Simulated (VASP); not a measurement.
# Relaxed cell of SnAs: a test of cutoff and mesh

How far does the relaxed cell of SnAs depend on cutoff and k mesh? The starting structure is a measured crystal structure from the Crystallography Open Database.

Method: Kohn-Sham DFT with plane waves and PAW; PBEsol, in VASP 6.6.1.

The database entry behind the starting cell differs from later determinations by our own check (an axis about 0.7 % short against later determinations), so it need not match the best structure at ambient conditions.

**1. The starting structure**

It takes space group Fm-3m (No. 225, cubic). Conventional cell: a = 5.681 Å, b = 5.681 Å, c = 5.681 Å, α = 90.00°, β = 90.00°, γ = 90.00°. Nearest to Sn lie 6 As at 2.84 Å. As has 6 Sn at 2.84 Å nearest. Farther neighbours are not listed.

Structure file:

```cif
data_structure
_symmetry_space_group_name_H-M 'Fm-3m'
_symmetry_Int_Tables_number 225
_cell_length_a 5.6810
_cell_length_b 5.6810
_cell_length_c 5.6810
_cell_angle_alpha 90.000
_cell_angle_beta 90.000
_cell_angle_gamma 90.000
_cell_volume 183.35
loop_
_atom_site_label
_atom_site_type_symbol
_atom_site_symmetry_multiplicity
_atom_site_Wyckoff_symbol
_atom_site_fract_x
_atom_site_fract_y
_atom_site_fract_z
_atom_site_occupancy
Sn1 Sn 4 a 0.00000 0.00000 0.00000 1
As1 As 4 b 0.50000 0.00000 0.00000 1
```

**2. Reference relaxation**

INCAR

```
SYSTEM = SnAs
PREC = Accurate
ENCUT = 450
EDIFF = 1E-06
NELM = 100
ISMEAR = 0
SIGMA = 0.03
LREAL = .FALSE.
ALGO = Normal
GGA = PS
LORBIT = 11
LWAVE = .FALSE.
LCHARG = .FALSE.
KPAR = 2
IBRION = 2
NSW = 50
ISIF = 3
EDIFFG = -0.01
```

POSCAR

```
SnAs
1.0
    0.0000000000      2.8405000000      2.8405000000
    2.8405000000      0.0000000000      2.8405000000
    2.8405000000      2.8405000000      0.0000000000
Sn As
1 1
Direct
    0.0000000000      0.0000000000      0.0000000000
    0.5000000000      0.5000000000      0.5000000000
```

KPOINTS

```
Automatic mesh
0
Gamma
6 6 6
0 0 0
```

PAW data sets: Sn_d and As (PBE family, release 64).

On the command line:

```bash
mpirun -np 2 vasp_std
```

Output:

```text
[banner, memory and clock lines left out]
running    2 mpi-ranks, on    1 nodes
 distrk:  each k-point on    1 cores,    2 groups
 distr:  one band on    1 cores,    1 groups

 POSCAR found type information on POSCAR SnAs
 POSCAR found :  2 types and       2 ions
|                                                                             |
|               ----> ADVICE to this user running VASP <----                  |
|                                                                             |
|     You enforced a specific xc type in the INCAR file but a different       |
|     [... a line on the potential file left out ...]
|     I HOPE YOU KNOW WHAT YOU ARE DOING!                                     |
|                                                                             |

 LDA part: xc-table for (Slater+PW92), standard interpolation
 POSCAR, INCAR and KPOINTS ok, starting setup
 FFT: planning ... GRIDC
 FFT: planning ... GRID_SOFT
 FFT: planning ... GRID
 WAVECAR not read
 entering main loop
       N       E                     dE             d eps       ncg     rms          rms(c)
DAV:   1     0.113203960021E+03    0.11320E+03   -0.86857E+03   421   0.162E+03
DAV:   2    -0.863623077141E+00   -0.11407E+03   -0.11121E+03   436   0.375E+02
DAV:   3    -0.941003949449E+01   -0.85464E+01   -0.83636E+01   531   0.959E+01
DAV:   4    -0.959931213219E+01   -0.18927E+00   -0.18922E+00   471   0.160E+01
DAV:   5    -0.960544343785E+01   -0.61313E-02   -0.61312E-02   598   0.273E+00    0.278E+00
DAV:   6    -0.950750772438E+01    0.97936E-01   -0.19854E-01   580   0.550E+00    0.163E+00
DAV:   7    -0.949738252181E+01    0.10125E-01   -0.53487E-02   550   0.219E+00    0.502E-01
DAV:   8    -0.949632455047E+01    0.10580E-02   -0.47295E-03   519   0.885E-01    0.623E-02
DAV:   9    -0.949631253029E+01    0.12020E-04   -0.38046E-04   517   0.268E-01    0.558E-02
DAV:  10    -0.949631318571E+01   -0.65542E-06   -0.28529E-05   501   0.449E-02    0.274E-02
DAV:  11    -0.949631046800E+01    0.27177E-05   -0.12731E-05   551   0.438E-02    0.264E-03
DAV:  12    -0.949631034918E+01    0.11881E-06   -0.97030E-07   269   0.105E-02
   1 F= -.94963103E+01 E0= -.94959490E+01  d E =-.949631E+01
 curvature:   0.00 expect dE= 0.000E+00 dE for cont linesearch  0.000E+00
 trial: gam= 0.00000 g(F)=  0.432E-60 g(S)=  0.741E-02 ort = 0.000E+00 (trialstep = 0.100E+01)
 search vector abs. value=  0.741E-02
 bond charge predicted
       N       E                     dE             d eps       ncg     rms          rms(c)
DAV:   1    -0.957985077067E+01   -0.83540E-01   -0.19131E+00   506   0.271E+01    0.156E+00
DAV:   2    -0.951517038884E+01    0.64680E-01   -0.10931E-01   496   0.672E+00    0.708E-01
DAV:   3    -0.949863332792E+01    0.16537E-01   -0.50662E-02   525   0.416E+00    0.970E-02
DAV:   4    -0.949820882339E+01    0.42450E-03   -0.17876E-03   466   0.565E-01    0.470E-02
DAV:   5    -0.949803141009E+01    0.17741E-03   -0.13742E-04   621   0.129E-01    0.158E-02
DAV:   6    -0.949802214775E+01    0.92623E-05   -0.38673E-05   531   0.124E-01    0.503E-03
DAV:   7    -0.949802136916E+01    0.77859E-06   -0.17509E-06   291   0.184E-02
   2 F= -.94980214E+01 E0= -.94976600E+01  d E =-.171102E-02
 trial-energy change:   -0.001711  1 .order   -0.001802   -0.007411    0.003806
 step:   0.6496(harm=  0.6607)  dis= 0.00000  next Energy=    -9.498692 (dE=-0.238E-02)
 bond charge predicted
       N       E                     dE             d eps       ncg     rms          rms(c)
DAV:   1    -0.950883736521E+01   -0.10815E-01   -0.22811E-01   506   0.897E+00    0.551E-01
DAV:   2    -0.950077669395E+01    0.80607E-02   -0.13972E-02   496   0.243E+00    0.247E-01
DAV:   3    -0.949878982457E+01    0.19869E-02   -0.58738E-03   517   0.144E+00    0.354E-02
DAV:   4    -0.949874403051E+01    0.45794E-04   -0.20472E-04   441   0.181E-01    0.173E-02
DAV:   5    -0.949872721732E+01    0.16813E-04   -0.16098E-05   604   0.426E-02    0.410E-03
DAV:   6    -0.949872710197E+01    0.11536E-06   -0.18858E-06   288   0.272E-02
   3 F= -.94987271E+01 E0= -.94983657E+01  d E =-.241675E-02
 curvature:  -0.33 expect dE=-0.507E-06 dE for cont linesearch -0.507E-06
 trial: gam= 0.00000 g(F)=  0.678E-60 g(S)=  0.154E-05 ort =-0.107E-03 (trialstep = 0.930E+00)
 search vector abs. value=  0.154E-05
 reached required accuracy - stopping structural energy minimisation
```

Run time: 7.4 s. Hardware: 2 MPI ranks of Intel Xeon 6975P-C (Granite Rapids), shared host; peak memory 0.3 GiB.

The logs omit lines about the potential files and the build; timing stands in the text.

OUTCAR, selected parts (step 2):

```text
ion  position               nearest neighbor table
   1  0.000  0.000  0.000-   2 2.84   2 2.84   2 2.84   2 2.84   2 2.84   2 2.84
   2  0.500  0.500  0.500-   1 2.84   1 2.84   1 2.84   1 2.84   1 2.84   1 2.84

  LATTYP: Found a face centered cubic cell.
 ALAT       =     5.6810000000

 Subroutine GETGRP returns: Found 48 space group operations
 (whereof 48 operations were pure point group operations)

The static configuration has the point symmetry O_h .

 Found     16 irreducible k-points:

   k-points           NKPTS =     16   k-points in BZ     NKDIM =     16   number of bands    NBANDS=     13

   dimension x,y,z NGX =    28 NGY =   28 NGZ =   28
   dimension x,y,z NGXF=    56 NGYF=   56 NGZF=   56

   ENCUT  =  450.0 eV  33.07 Ry    5.75 a.u.   6.95  6.95  6.95*2*pi/ulx,y,z

   NELECT =      19.0000    total number of electrons

 k-points in reciprocal lattice and weights: Automatic mesh
   0.00000000  0.00000000  0.00000000       0.005
   0.16666667  0.00000000  0.00000000       0.037
   0.33333333  0.00000000  0.00000000       0.037
   0.50000000  0.00000000  0.00000000       0.019
   0.16666667  0.16666667  0.00000000       0.028
   0.33333333  0.16666667  0.00000000       0.111
   0.50000000  0.16666667  0.00000000       0.111
  -0.33333333  0.16666667  0.00000000       0.111
  -0.16666667  0.16666667  0.00000000       0.056
[...]
-0.33333333  0.33333333  0.16666667       0.111
  -0.33333333  0.50000000  0.16666667       0.056

 average (electrostatic) potential at core
       1 -99.8614       2 -47.4267

 E-fermi :   6.7657

 k-point     1 :       0.0000    0.0000    0.0000
  band No.  band energies     occupation
    ...
      6      -6.2482      2.00000
      7       4.3726      2.00000
      8       5.9025      2.00000
      9       5.9025      2.00000
     10       5.9025      2.00000
     11      12.5013      0.00000
     12      12.5013      0.00000
     13      12.5013      0.00000

 k-point     2 :       0.1667    0.0000    0.0000
  band No.  band energies     occupation
    ...
      5     -14.4353      2.00000
      6      -5.9149      2.00000
      7       2.3830      2.00000
      8       5.9453      2.00000
      9       5.9453      2.00000
     10       7.2118      0.00000
     11      10.9632      0.00000
     12      10.9632      0.00000
     13      11.1208      0.00000

 k-point     3 :       0.3333    0.0000    0.0000
  band No.  band energies     occupation
    ...
      5     -14.4233      2.00000
      6      -4.9843      2.00000
      7      -0.1225      2.00000
      8       6.1519      2.00000
      9       6.1519      2.00000
     10       7.8066      0.00000
     11       9.1661      0.00000
     12       9.1661      0.00000
     13       9.8730      0.00000

  Total       -0.0046084     -0.0046084     -0.0046084     -0.0000000      0.0000000     -0.0000000
  in kB       -0.1586835     -0.1586835     -0.1586835     -0.0000000      0.0000000     -0.0000000
  external PRESSURE =      -0.1586835 kB  Pullay stress =       0.0000000 kB

  energy-cutoff  :      450.00
  volume of cell :       46.53
      direct lattice vectors                 reciprocal lattice vectors
     0.000000000  2.854742483  2.854742483    -0.175147147  0.175147147  0.175147147
     2.854742483  0.000000000  2.854742483     0.175147147 -0.175147147  0.175147147
     2.854742483  2.854742483 -0.000000000     0.175147147  0.175147147 -0.175147147

 POSITION                                       TOTAL-FORCE (eV/Angst)
 -----------------------------------------------------------------------------------
      0.00000      0.00000      0.00000        -0.000000     -0.000000     -0.000000
      2.85474      2.85474      2.85474         0.000000      0.000000      0.000000
 -----------------------------------------------------------------------------------
    total drift:                               -0.000000     -0.000000      0.000000

  FREE ENERGIE OF THE ION-ELECTRON SYSTEM (eV)
  ---------------------------------------------------
  free  energy   TOTEN  =        -9.4987271020 eV

  energy  without entropy=       -9.4980043784  energy(sigma->0) =       -9.49836574

 reached required accuracy - stopping structural energy minimisation

 total charge
# of ion       s       p       d       tot
------------------------------------------
    1        1.224   0.950  10.019  12.193
    2        1.260   1.447   0.035   2.742
--------------------------------------------------
tot          2.484   2.397  10.054  14.935

[... 3 further parts left out ...]
```

CONTCAR:

```
SnAs
   1.00000000000000
     0.0000000000000000    2.8547424832587596    2.8547424832587596
     2.8547424832587596    0.0000000000000000    2.8547424832587596
     2.8547424832587596    2.8547424832587596   -0.0000000000000000
  Sn              As
     1     1
Direct
     0.0000000000000000    0.0000000000000000    0.0000000000000000
     0.5000000000000000    0.5000000000000000    0.5000000000000000
```

This run has no spin polarisation. Its electron count is odd, so without a moment it is a metal by construction. The run shows no gap at this level; if that holds and bands cross the Fermi level widely, this k-mesh is coarse for it. The PAW data sets were made with PBE, which is usual practice but a small mismatch for other functionals. The run keeps the 48 symmetry operations of its start, so it cannot find a distortion of lower symmetry.

The reference relaxation ends at 23.265 Å³ an atom.

**3. Relaxation with a cutoff of 240 eV**

Against step 2 the input has ENCUT = 240.

INCAR: that of step 2 with these lines changed.

```diff
@@ -2,3 +2,3 @@
 PREC = Accurate
-ENCUT = 450
+ENCUT = 240
 EDIFF = 1E-06
```

POSCAR is that of step 2.

KPOINTS is that of step 2.

On the command line:

```bash
mpirun -np 2 vasp_std
```

Output:

```text
[banner, memory and clock lines left out]
running    2 mpi-ranks, on    1 nodes
[...]
[... a notice as in an earlier step ...]

 LDA part: xc-table for (Slater+PW92), standard interpolation
 POSCAR, INCAR and KPOINTS ok, starting setup
[...]
entering main loop
       N       E                     dE             d eps       ncg     rms          rms(c)
DAV:   1     0.801942570315E+02    0.80194E+02   -0.63289E+03   421   0.105E+03
DAV:   2    -0.473730343530E+01   -0.84932E+02   -0.83425E+02   481   0.265E+02
DAV:   3    -0.952988071555E+01   -0.47926E+01   -0.47428E+01   511   0.663E+01
DAV:   4    -0.959970153599E+01   -0.69821E-01   -0.69810E-01   481   0.853E+00
[...]
DAV:  10    -0.949294721795E+01    0.56375E-06   -0.20485E-05   496   0.356E-02    0.285E-02
DAV:  11    -0.949294493624E+01    0.22817E-05   -0.92597E-06   529   0.330E-02    0.495E-03
DAV:  12    -0.949294460346E+01    0.33278E-06   -0.83146E-07   248   0.947E-03
   1 F= -.94929446E+01 E0= -.94925832E+01  d E =-.949294E+01
[...]
DAV:   5    -0.949320023900E+01    0.47682E-04   -0.26863E-05   631   0.506E-02    0.661E-03
DAV:   6    -0.949319874195E+01    0.14971E-05   -0.44573E-06   411   0.378E-02    0.240E-03
DAV:   7    -0.949319850753E+01    0.23441E-06   -0.27067E-07   223   0.719E-03
   2 F= -.94931985E+01 E0= -.94928371E+01  d E =-.253904E-03
 trial-energy change:   -0.000254  1 .order   -0.000243   -0.001979    0.001493
 step:   0.5746(harm=  0.5699)  dis= 0.00000  next Energy=    -9.493515 (dE=-0.571E-03)
[...]
N       E                     dE             d eps       ncg     rms          rms(c)
DAV:   1    -0.949747201399E+01   -0.42733E-02   -0.87916E-02   506   0.515E+00    0.340E-01
DAV:   2    -0.949434318911E+01    0.31288E-02   -0.49639E-03   491   0.128E+00    0.154E-01
DAV:   3    -0.949354934711E+01    0.79384E-03   -0.22264E-03   511   0.811E-01    0.226E-02
DAV:   4    -0.949353070969E+01    0.18637E-04   -0.47848E-05   436   0.780E-02    0.110E-02
DAV:   5    -0.949352553261E+01    0.51771E-05   -0.48692E-06   506   0.221E-02    0.248E-03
DAV:   6    -0.949352561045E+01   -0.77840E-07   -0.44499E-07   208   0.117E-02
   3 F= -.94935256E+01 E0= -.94931642E+01  d E =-.581007E-03
[...]
reached required accuracy - stopping structural energy minimisation
```

Elapsed: 4 s, on 2 MPI ranks; peak memory 0.23 GiB; 6.5 s of CPU time.

Parts of OUTCAR (step 3):

```text
  Total       -0.0024024     -0.0024024     -0.0024024     -0.0000000      0.0000000     -0.0000000
  in kB       -0.0834001     -0.0834001     -0.0834001     -0.0000000      0.0000000     -0.0000000
  external PRESSURE =      -0.0834001 kB  Pullay stress =       0.0000000 kB

 POSITION                                       TOTAL-FORCE (eV/Angst)
 -----------------------------------------------------------------------------------
      0.00000     -0.00000      0.00000         0.000000      0.000000      0.000000
      2.84701      2.84701      2.84701         0.000000     -0.000000     -0.000000
 -----------------------------------------------------------------------------------
    total drift:                                0.000000     -0.000000     -0.000000

  FREE ENERGIE OF THE ION-ELECTRON SYSTEM (eV)
  ---------------------------------------------------
  free  energy   TOTEN  =        -9.4935256105 eV

  energy  without entropy=       -9.4928028869  energy(sigma->0) =       -9.49316425

[... 2 parts as in an earlier step ...]

[... 2 further parts left out ...]
[key lines of the parts left out:]
E-fermi :   6.8696
```

With a cutoff of 240 eV the cell ends at 23.076 Å³ an atom, -0.81 % from the reference.

**4. Relaxation with a 4×4×4 mesh**

Against step 2 the input has a 4×4×4 mesh.

INCAR: that of step 3 with these lines changed.

```diff
@@ -2,3 +2,3 @@
 PREC = Accurate
-ENCUT = 240
+ENCUT = 450
 EDIFF = 1E-06
```

POSCAR is that of step 3.

KPOINTS

```
Automatic mesh
0
Gamma
4 4 4
0 0 0
```

On the command line:

```bash
mpirun -np 2 vasp_std
```

Output:

```text
[... set-up lines as in an earlier step ...]
 entering main loop
       N       E                     dE             d eps       ncg     rms          rms(c)
DAV:   1     0.103094755137E+03    0.10309E+03   -0.86443E+03   208   0.158E+03
DAV:   2    -0.170949068129E+01   -0.10480E+03   -0.10343E+03   223   0.349E+02
DAV:   3    -0.952182947388E+01   -0.78123E+01   -0.74511E+01   273   0.899E+01
DAV:   4    -0.967518500391E+01   -0.15336E+00   -0.15331E+00   238   0.140E+01
[...]
DAV:  10    -0.955388065338E+01   -0.10976E-05   -0.30163E-05   231   0.453E-02    0.284E-02
DAV:  11    -0.955387839891E+01    0.22545E-05   -0.16582E-05   290   0.488E-02    0.304E-03
DAV:  12    -0.955387835245E+01    0.46457E-07   -0.11281E-06   153   0.944E-03
   1 F= -.95538784E+01 E0= -.95530357E+01  d E =-.955388E+01
[...]
N       E                     dE             d eps       ncg     rms          rms(c)
DAV:   1    -0.961103300675E+01   -0.57155E-01   -0.13013E+00   248   0.222E+01    0.129E+00
[...]
DAV:   5    -0.955496221155E+01    0.12456E-03   -0.83932E-05   302   0.993E-02    0.120E-02
DAV:   6    -0.955495621025E+01    0.60013E-05   -0.23655E-05   253   0.962E-02    0.400E-03
DAV:   7    -0.955495577354E+01    0.43672E-06   -0.14443E-06   109   0.193E-02
   2 F= -.95549558E+01 E0= -.95541131E+01  d E =-.107742E-02
 trial-energy change:   -0.001077  1 .order   -0.001115   -0.005073    0.002844
 step:   0.6343(harm=  0.6408)  dis= 0.00000  next Energy=    -9.555478 (dE=-0.160E-02)
[...]
N       E                     dE             d eps       ncg     rms          rms(c)
DAV:   1    -0.956304110358E+01   -0.80849E-02   -0.16981E-01   248   0.776E+00    0.476E-01
DAV:   2    -0.955703379185E+01    0.60073E-02   -0.10279E-02   248   0.209E+00    0.214E-01
DAV:   3    -0.955554604543E+01    0.14877E-02   -0.43509E-03   272   0.124E+00    0.304E-02
DAV:   4    -0.955551249718E+01    0.33548E-04   -0.14853E-04   218   0.153E-01    0.150E-02
DAV:   5    -0.955550022908E+01    0.12268E-04   -0.11241E-05   302   0.361E-02    0.342E-03
DAV:   6    -0.955550025521E+01   -0.26133E-07   -0.14661E-06   104   0.238E-02
   3 F= -.95555003E+01 E0= -.95546576E+01  d E =-.162190E-02
[...]
reached required accuracy - stopping structural energy minimisation
```

Elapsed: 5.2 s, on 2 MPI ranks; peak memory 0.29 GiB.

Parts of OUTCAR (step 4):

```text
  Total       -0.0062753     -0.0062753     -0.0062753      0.0000000      0.0000000      0.0000000
  in kB       -0.2167019     -0.2167019     -0.2167019      0.0000000      0.0000000      0.0000000
  external PRESSURE =      -0.2167019 kB  Pullay stress =       0.0000000 kB

 POSITION                                       TOTAL-FORCE (eV/Angst)
 -----------------------------------------------------------------------------------
      0.00000      0.00000      0.00000         0.000000      0.000000      0.000000
      2.85201      2.85201      2.85201        -0.000000     -0.000000     -0.000000
 -----------------------------------------------------------------------------------
    total drift:                               -0.000000      0.000000      0.000000

  FREE ENERGIE OF THE ION-ELECTRON SYSTEM (eV)
  ---------------------------------------------------
  free  energy   TOTEN  =        -9.5555002552 eV

  energy  without entropy=       -9.5538149904  energy(sigma->0) =       -9.55465762

[... 1 part as in an earlier step ...]

[... 3 further parts left out ...]
[key lines of the parts left out:]
E-fermi :   6.4604
```

With a 4×4×4 mesh the cell ends at 23.198 Å³ an atom, -0.29 % from the reference.

(Part 1 of 2 ends here.)

[Lines on the potential files, build, host, timing and source positions are cut from VASP's logs without a mark.]

[Logs are printed without paths, hosts, clocks, repeated set-up lines and the standing remarks that a program may print on its own settings, such as how far it seeks lower states.]

[Hosts, paths, dates, database ids (printed as entryN), source tags and the programs' standing remarks are cut or masked in the printed files.]
